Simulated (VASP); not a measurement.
# LuHCl (R-3m) in VASP: notebook

LuHCl is run at these levels: r2SCAN; tasks: single point.

Everything below comes from runs of VASP 6.6.1. Logs are shortened: lines on timing, memory, paths and dates and some standing lists are left out, and cuts for length are marked.

## Step 1: The cell of the first run

It takes space group R-3m (No. 166, trigonal). Conventional cell: a = 3.625 Å, b = 3.625 Å, c = 27.524 Å, α = 90.00°, β = 90.00°, γ = 120.00°. Within 2.8 Å of Lu (site symmetry 3m) lie 4 H at 2.10 to 2.15 Å and 3 Cl at 2.68 Å. Within 2.8 Å of H (site symmetry 3m) lie 4 Lu at 2.10 to 2.15 Å and 3 H at 2.65 Å. Within 3.7 Å of Cl (site symmetry 3m) lie 3 Lu at 2.68 Å and 3 H at 3.00 Å and 6 Cl at 3.62 Å.

## Step 2: Single point, r2SCAN

Input file POSCAR:

```
LuHCl
1.0
    1.8124050000      1.0463925146      9.1745710000
   -1.8124050000      1.0463925146      9.1745710000
    0.0000000000     -2.0927850293      9.1745710000
Lu H Cl
2 2 2
Direct
    0.1197720000      0.1197720000      0.1197720000
    0.8802280000      0.8802280000      0.8802280000
    0.1961850000      0.1961850000      0.1961850000
    0.8038150000      0.8038150000      0.8038150000
    0.6075023333      0.6075023333      0.6075023333
    0.3924976667      0.3924976667      0.3924976667
```

Input file INCAR.step1:

```
ALGO = Normal ; EDIFF = 1E-5
ENCUT = 660 ; GGA = PE
GGA_COMPAT = F ; ISMEAR = -1
LASPH = T ; LCHARG = F
LREAL = F ; LWAVE = T
NBANDS = 42 ; NELM = 120
PREC = Accurate ; SIGMA = 0.1
```

Input file INCAR.step2:

```
ALGO = Normal ; EDIFF = 1E-6
ENCUT = 660 ; GGA_COMPAT = F
ISIF = 2 ; ISMEAR = -1
ISTART = 1 ; LASPH = T
LCHARG = T ; LELF = T
LMIXTAU = T ; LREAL = F
LVHAR = T ; LWAVE = F
METAGGA = R2SCAN ; NBANDS = 42
NELM = 120 ; PREC = Accurate
SIGMA = 0.1
```

Input file KPOINTS:

```
k-points
0
Gamma
  7 7 7
```

Potentials or basis: VASP PAW PBE potentials, release 64 (Lu, H, Cl).

Started as:

```bash
> cat potpaw_PBE.64/Lu/POTCAR potpaw_PBE.64/H/POTCAR potpaw_PBE.64/Cl/POTCAR > POTCAR
> cp INCAR.step1 INCAR
> mpirun -np 1 vasp_std > vasp.out
> cp INCAR.step2 INCAR
> mpirun -np 1 vasp_std > vasp.out
```

OUTCAR:

```text
EDIFF = 1E-6
   ENCUT = 660
   ISIF = 2
   ISMEAR = -1
   ISTART = 1
   LASPH = T
   LREAL = F
   METAGGA = R2SCAN
   NELM = 120
   PREC = Accurate

 ion  position               nearest neighbor table
   1  0.120  0.120  0.120-   3 2.10   4 2.15   4 2.15   4 2.15   6 2.68   6 2.68   6 2.68   2 3.32
                             2 3.32   2 3.32
   2  0.880  0.880  0.880-   4 2.10   3 2.15   3 2.15   3 2.15   5 2.68   5 2.68   5 2.68   1 3.32
                             1 3.32   1 3.32
   3  0.196  0.196  0.196-   1 2.10   2 2.15   2 2.15   2 2.15
   4  0.804  0.804  0.804-   2 2.10   1 2.15   1 2.15   1 2.15
   5  0.608  0.608  0.608-   2 2.68   2 2.68   2 2.68
   6  0.392  0.392  0.392-   1 2.68   1 2.68   1 2.68

  LATTYP: Found a trigonal (rhomboedric) cell.
 ALAT       =     9.4102339085
 COS(alpha) =     0.9258109754

  Lattice vectors:

 A1 = (   1.8124050000,   1.0463925146,   9.1745710000)
 A2 = (  -1.8124050000,   1.0463925146,   9.1745710000)
 A3 = (   0.0000000000,  -2.0927850293,   9.1745710000)

Analysis of symmetry for initial positions (statically):
=====================================================================
 Subroutine PRICEL returns:
 Original cell was already a primitive cell.

 Routine SETGRP: Setting up the symmetry group for a
 trigonal (rhombohedral) supercell.

 Subroutine GETGRP returns: Found 12 space group operations
 (whereof 12 operations were pure point group operations)
 out of a pool of 12 trial point group operations.

The static configuration has the point symmetry D_3d.

Analysis of symmetry for dynamics (positions and initial velocities):
=====================================================================
 Subroutine PRICEL returns:
 Original cell was already a primitive cell.

 Routine SETGRP: Setting up the symmetry group for a
 trigonal (rhombohedral) supercell.

 Subroutine GETGRP returns: Found 12 space group operations
 (whereof 12 operations were pure point group operations)
 out of a pool of 12 trial point group operations.

The dynamic configuration has the point symmetry D_3d.

 Subroutine INISYM returns: Found 12 space group operations
 (whereof 12 operations are pure point group operations),
 and found     1 'primitive' translations

----------------------------------------------------------------------------------------

                                     Primitive cell

  volume of cell :     104.3967

  direct lattice vectors                    reciprocal lattice vectors
     1.812405000  1.046392515  9.174571000     0.275876529  0.159277388  0.036332307
    -1.812405000  1.046392515  9.174571000    -0.275876529  0.159277388  0.036332307
     0.000000000 -2.092785029  9.174571000     0.000000000 -0.318554776  0.036332307

  length of vectors
     9.410233908  9.410233908  9.410233909     0.320619996  0.320619996  0.320619996

  position of ions in fractional coordinates (direct lattice)
     0.119772000  0.119772000  0.119772000
     0.880228000  0.880228000  0.880228000
     0.196185000  0.196185000  0.196185000
     0.803815000  0.803815000  0.803815000
     0.607502333  0.607502333  0.607502333
     0.392497667  0.392497667  0.392497667

  ion indices of the primitive-cell ions
   primitive index   ion index
                 1           1
                 2           2
                 3           3
                 4           4
                 5           5
                 6           6

----------------------------------------------------------------------------------------

 KPOINTS: k-points

Automatic generation of k-mesh.
 Grid dimensions read from file:
 generate k-points for:    7    7    7

 Generating k-lattice:

  Cartesian coordinates                     Fractional coordinates (reciprocal lattice)
     0.039410933  0.022753913  0.005190330     0.142857143 -0.000000000 -0.000000000
    -0.039410933  0.022753913  0.005190330    -0.000000000  0.142857143 -0.000000000
     0.000000000 -0.045507825  0.005190330     0.000000000  0.000000000  0.142857143

  Length of vectors
     0.045802857  0.045802857  0.045802857

  Shift w.r.t. Gamma in fractional coordinates (k-lattice)
     0.000000000  0.000000000  0.000000000

 Subroutine IBZKPT returns following result:
 ===========================================

 Found     44 irreducible k-points:

 Following reciprocal coordinates:
            Coordinates               Weight
  0.000000  0.000000  0.000000      1.000000
  0.142857  0.000000  0.000000      6.000000
  0.285714 -0.000000  0.000000      6.000000
  0.428571 -0.000000 -0.000000      6.000000
  0.142857  0.142857  0.000000      6.000000
  0.285714  0.142857  0.000000     12.000000
[... 16 lines left out ...]
  0.285714  0.285714  0.142857      6.000000
  0.428571  0.285714  0.142857     12.000000
 [... further k-points ...]
   k-points           NKPTS =     44   k-points in BZ     NKDIM =     44   number of bands    NBANDS=     42
   number of dos      NEDOS =    301   number of ions     NIONS =      6
   total plane-waves  NPLWV = 512000
   dimension x,y,z NGX =    80 NGY =   80 NGZ =   80
   dimension x,y,z NGXF=   160 NGYF=  160 NGZF=  160
   ions per type =               2   2   2
   NGX,Y,Z   is equivalent  to a cutoff of  14.13, 14.13, 14.13 a.u.
   NGXF,Y,Z  is equivalent  to a cutoff of  28.27, 28.27, 28.27 a.u.
 SYSTEM =  unknown system
   PREC   = accura    normal or accurate (medium, high low for compatibility)
   ISTART =      1    job   : 0-new  1-cont  2-samecut
   ICHARG =      0    charge: 1-file 2-atom 10-const
   ISPIN  =      1    spin polarized calculation?
   LNONCOLLINEAR =      F non collinear calculations
   LSORBIT =      F    spin-orbit coupling
   LASPH  =      T    aspherical Exc in radial PAW
   ENCUT  =  660.0 eV  48.51 Ry    6.96 a.u.  19.71 19.71 19.71*2*pi/ulx,y,z
   NELM   =    120;   NELMIN=  2; NELMDL=  0     # of ELM steps
   EDIFF  = 0.1E-05   stopping-criterion for ELM
   LREAL  =      F    real-space projection
   EDIFFG = 0.1E-04   stopping-criterion for IOM
   NSW    =      0    number of steps for IOM
   IBRION =     -1    ionic relax: 0-MD 1-quasi-New 2-CG
   NFREE  =      0    steps in history (QN), initial steepest desc. (CG)
   ISIF   =      2    stress and relaxation
   ISYM   =      2    0-nonsym 1-usesym 2-fastsym
   POTIM  = 0.5000    time-step for ionic-motion
   TEBEG  =    0.0;   TEEND  =   0.0 temperature during run
   PSTRESS=    0.0 pullay stress
   NELECT =      66.0000    total number of electrons
   NUPDOWN=      -1.0000    fix difference up-down
   EMIN   =  10.00;   EMAX   =-10.00  energy-range for DOS
   EFERMI =   0.00;   METHOD = LEGACY
   ISMEAR =    -1;   SIGMA  =   0.10  broadening in eV -4-tet -1-fermi 0-gaus
   EFERMI_NEDOS =   21; number of points for ismear=-14 and -15
   IALGO  =     38    algorithm
   IMIX   =      4    mixing-type and parameters
     AMIX     =   0.40;   BMIX     =  1.00
     AMIX_MAG =   1.60;   BMIX_MAG =  1.00
  volume/ion in A,a.u.               =      17.40       117.42
  Fermi-wavevector in a.u.,A,eV,Ry     =   1.405057  2.655172 26.860408  1.974184
  Thomas-Fermi vector in A             =   2.527556
   LORBIT       =      0    0 simple, 1 ext, 2 COOP (PROOUT), +10 PAW based schemes
   METAGGA = R2SCAN    functional components
   LHFCALC =     F    Hartree Fock is set to
   AEXX    =    0.0000 exact exchange contribution
   IVDW    =     0    specifies the selected vdW correction
   LEPSILON=     F    determine dielectric tensor
   LRPA    =     F    only Hartree local field effects (RPA)
 non-spin polarized calculation
  energy-cutoff  :      660.00
  volume of cell :      104.40
 maximum number of plane-waves:      4052
   NGX = 39   NGY = 39   NGZ = 39

 number of electron      65.9999995 magnetization

 Free energy of the ion-electron system (eV)
  ---------------------------------------------------
  ext. energy  EPLUGINS =         0.00000000
  ---------------------------------------------------
  free energy    TOTEN  =      -104.50297445 eV

  energy without entropy =     -104.48904480  energy(sigma->0) =     -104.49600963

 E-fermi :   4.4754     XC(G=0): -10.5258

 val. band max:        4.0309024409   @ k =   0.4286   0.2857   0.2857
 cond. band min:       4.6052967020   @ k =   0.4286  -0.0000  -0.0000
 fundamental gap:      0.5743942611
 Fermi energy:         4.4753537566

 k-point     1 :       0.0000    0.0000    0.0000
  band No.  band energies     occupation
      1     -54.8517      2.00000
      2     -54.8244      2.00000
      3     -25.1776      2.00000
      4     -24.8365      2.00000
      5     -24.7963      2.00000
      6     -24.7963      2.00000
[... 34 lines left out ...]
     41       7.3765      0.00000
     42       8.4617      0.00000

 k-point     2 :       0.1429    0.0000    0.0000
  band No.  band energies     occupation
      1     -54.8483      2.00000
      2     -54.8233      2.00000
      3     -25.1568      2.00000
      4     -24.9086      2.00000
      5     -24.8126      2.00000
      6     -24.7940      2.00000
[... 34 lines left out ...]
     41       7.9018      0.00000
     42       8.6320      0.00000

 k-point     3 :       0.2857   -0.0000    0.0000
  band No.  band energies     occupation
      1     -54.8401      2.00000
      2     -54.8216      2.00000
      3     -25.1234      2.00000
      4     -25.0360      2.00000
      5     -24.8901      2.00000
      6     -24.8476      2.00000
[... 34 lines left out ...]
     41       8.9427      0.00000
     42       9.1353      0.00000

 k-point     4 :       0.4286   -0.0000   -0.0000
  band No.  band energies     occupation
      1     -54.8322      2.00000
      2     -54.8215      2.00000
      3     -25.1415      2.00000
      4     -25.1318      2.00000
      5     -24.8983      2.00000
      6     -24.8746      2.00000
[... 844 lines left out ...]
     41       8.9020      0.00000
     42       9.0726      0.00000

 k-point    23 :       0.2857    0.2857    0.1429
  band No.  band energies     occupation
      1     -54.8483      2.00000
      2     -54.8233      2.00000
      3     -25.1567      2.00000
      4     -24.9086      2.00000
      5     -24.8126      2.00000
      6     -24.7940      2.00000
[... 34 lines left out ...]
     41       8.0248      0.00000
     42       8.5434      0.00000

 k-point    24 :       0.4286    0.2857    0.1429
  band No.  band energies     occupation
      1     -54.8425      2.00000
      2     -54.8220      2.00000
      3     -25.1274      2.00000
      4     -24.9913      2.00000
      5     -24.8920      2.00000
      6     -24.8146      2.00000
[... 34 lines left out ...]
     41       8.5902      0.00000
     42       8.8634      0.00000

 [... further k-points ...]

------------------------ aborting loop because EDIFF is reached ----------------------------------------

  FORCE on cell =-STRESS in cart. coord.  units (eV):
  Direction    XX          YY          ZZ          XY          YZ          ZX
  --------------------------------------------------------------------------------------
  -------------------------------------------------------------------------------------
  Total        0.5704413      0.5704413      0.9781246      0.0000000     -0.0000000      0.0000000
  in kB        8.7545666      8.7545666     15.0112844      0.0000000     -0.0000000      0.0000000
  external PRESSURE =      10.8401392 kB  Pullay stress =       0.0000000 kB

 VOLUME and BASIS-vectors are now :
 -----------------------------------------------------------------------------
  energy-cutoff  :      660.00
  volume of cell :      104.40
      direct lattice vectors                 reciprocal lattice vectors
     1.812405000  1.046392515  9.174571000     0.275876529  0.159277388  0.036332307
    -1.812405000  1.046392515  9.174571000    -0.275876529  0.159277388  0.036332307
     0.000000000 -2.092785029  9.174571000     0.000000000 -0.318554776  0.036332307

 POSITION                                       TOTAL-FORCE (eV/Angst)
 -----------------------------------------------------------------------------------
      0.00000     -0.00000      3.29657         0.000000      0.000000     -0.041717
      0.00000     -0.00000     24.22714         0.000000     -0.000000      0.041717
      0.00000     -0.00000      5.39974         0.000000     -0.000000      0.017750
      0.00000     -0.00000     22.12397         0.000000      0.000000     -0.017750
      0.00000     -0.00000     16.72072         0.000000     -0.000000      0.129978
      0.00000     -0.00000     10.80299         0.000000      0.000000     -0.129978
 -----------------------------------------------------------------------------------
    total drift:                                0.000000      0.000000     -0.000000

  FREE ENERGIE OF THE ION-ELECTRON SYSTEM (eV)
  ---------------------------------------------------
  free  energy   TOTEN  =      -104.5029744501 eV

  energy  without entropy=     -104.4890448026  energy(sigma->0) =     -104.49600963
```

It took 63 min on 1 thread of Intel Xeon 6975P-C (Granite Rapids), shared host; peak memory 1.3 GiB.

What came out:

```
Free energy            : -104.5030 eV
Pressure               : 1.1 GPa
Largest force          : 0.130 eV/Å
Band gap on the k mesh : zero (bands 33 and 34 overlap by 0.45 eV)
```

Forces on the atoms (eV/Å):
```
Lu   0.000  0.000 -0.042
Lu   0.000  0.000  0.042
H    0.000  0.000  0.018
H    0.000  0.000 -0.018
Cl   0.000  0.000  0.130
Cl   0.000  0.000 -0.130
```

Caveat: the PAW data sets were made with another functional, which shifts forces and pressure a little; spin-orbit coupling is left out, which moves the levels of the heavy elements.

(Continued in part 2 of 2.)

The gap in the log of VASP goes by the Fermi energy; the results here count the filled bands.